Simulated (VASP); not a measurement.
Wanted: the native input for a VASP 6.6.1 run.

| Item | Value |
| --- | --- |
| Task | single point |
| Functional | PBEsol |
| Potentials or basis | VASP PAW PBE potentials, release 64 (Hf_pv, Ru_pv) |
| Cutoff | 520 eV |
| k mesh | 11 × 11 × 11 |
| Occupations | fermi-dirac, width 0.05 eV |
| Spin | no spin polarisation |
| Dipole correction | no |
| Further INCAR settings | ALGO = Normal; EDIFF = 1e-07; NBANDS = 19 |

The structure of HfRu lies in POSCAR:

```
HfRu
1.0
    3.2330000000      0.0000000000      0.0000000000
    0.0000000000      3.2330000000      0.0000000000
    0.0000000000      0.0000000000      3.2330000000
Hf Ru
1 1
Direct
    0.0000000000      0.0000000000      0.0000000000
    0.5000000000      0.5000000000      0.5000000000
```

These files were run (other wordings do the same):

INCAR

```
SYSTEM = HfRu
PREC     = Accurate       ! precision mode
ENCUT    = 520            ! plane-wave cutoff, eV
EDIFF    = 1E-7           ! SCF threshold, eV
ISMEAR   = -1             ! smearing method
SIGMA    = 0.05           ! smearing width, eV
LREAL    = .False.        ! projectors in reciprocal space
LASPH    = .True.         ! aspherical terms in the spheres
NELM     = 100            ! most SCF steps
ALGO     = Normal         ! electronic algorithm
ISIF     = 2              ! what is computed and relaxed
LWAVE    = .False.        ! write WAVECAR
LCHARG   = .False.        ! write CHGCAR
GGA      = PS             ! functional
NBANDS   = 19             ! bands
```

KPOINTS

```
regular mesh
0
Gamma
  11 11 11
  0 0 0
```

Potentials or basis: VASP PAW PBE potentials, release 64 (Hf_pv, Ru_pv).

The run is started by

```sh
$ cat potpaw_PBE.64/Hf_pv/POTCAR potpaw_PBE.64/Ru_pv/POTCAR > POTCAR
$ mpirun -np 1 vasp_std > vasp.out
```

Results of the run:

```json
{
  "Pressure": "-5.5 GPa",
  "Band gap on the k mesh": "zero (bands 12 and 13 overlap by 1.24 eV)"
}
```

Caveat: the cell stands under tension; the PAW data sets were made with another functional, which shifts forces and pressure a little; spin-orbit coupling is left out, which moves the levels of the heavy elements.

Run time: 35 s on 1 thread of Intel Xeon 8259CL, with other jobs on the host, peak memory 0.16 GiB.
